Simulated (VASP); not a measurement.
## PmSe: equation of state with r2SCAN

The system is PmSe.

```
CELL_PARAMETERS angstrom
0.00000 2.96054 2.96054
2.96054 0.00000 2.96054
2.96054 2.96054 0.00000
ATOMIC_POSITIONS crystal
Pm 0.00000 0.00000 0.00000
Se 0.50000 0.50000 0.50000
```

The cell comes from a database or a generator and needn't be the stable form of this composition.

| Quantity | Value |
| --- | --- |
| Program | VASP 6.6.1 |
| Task | equation of state |
| Functional | r2SCAN |
| Potentials or basis | VASP PAW PBE potentials, release 64 (Pm, Se) |
| Cutoff | 520 eV |
| k mesh | 8 × 8 × 8 |
| Occupations | fermi-dirac, width 0.05 eV |
| Spin | collinear spin, ferromagnetic start |
| Starting moments | [4.0, 0.0] μB |
| Further INCAR settings | ALGO = Normal; EDIFF = 1e-06; NBANDS = 22 |

```json
{
 "Equilibrium volume": "27.69 Å³/atom (rough: see the caveat)",
 "Bulk modulus": "53 GPa (rough)"
}
```

Energy against volume, from the lowest point:
```csv
volume (Å³/atom),energy (meV/atom)
24.392,80.78
24.911,55.09
25.430,35.00
25.949,19.92
26.467,9.33
26.986,2.82
27.505,0.00
```

All runs of the series together: 15 min on 1 thread of Intel(R) Xeon(R) Platinum 8559C (Emerald Rapids) (shared host).

Caveat: the magnetic or orbital state may not be the lowest; the minimum lies near or beyond the end of the volumes run; the PAW data sets were made with another functional, which shifts forces and pressure a little; without U or exact exchange the f levels are misplaced, which can close gaps and shift moments and volumes. The state reached can hang on the start; a lower one may exist.
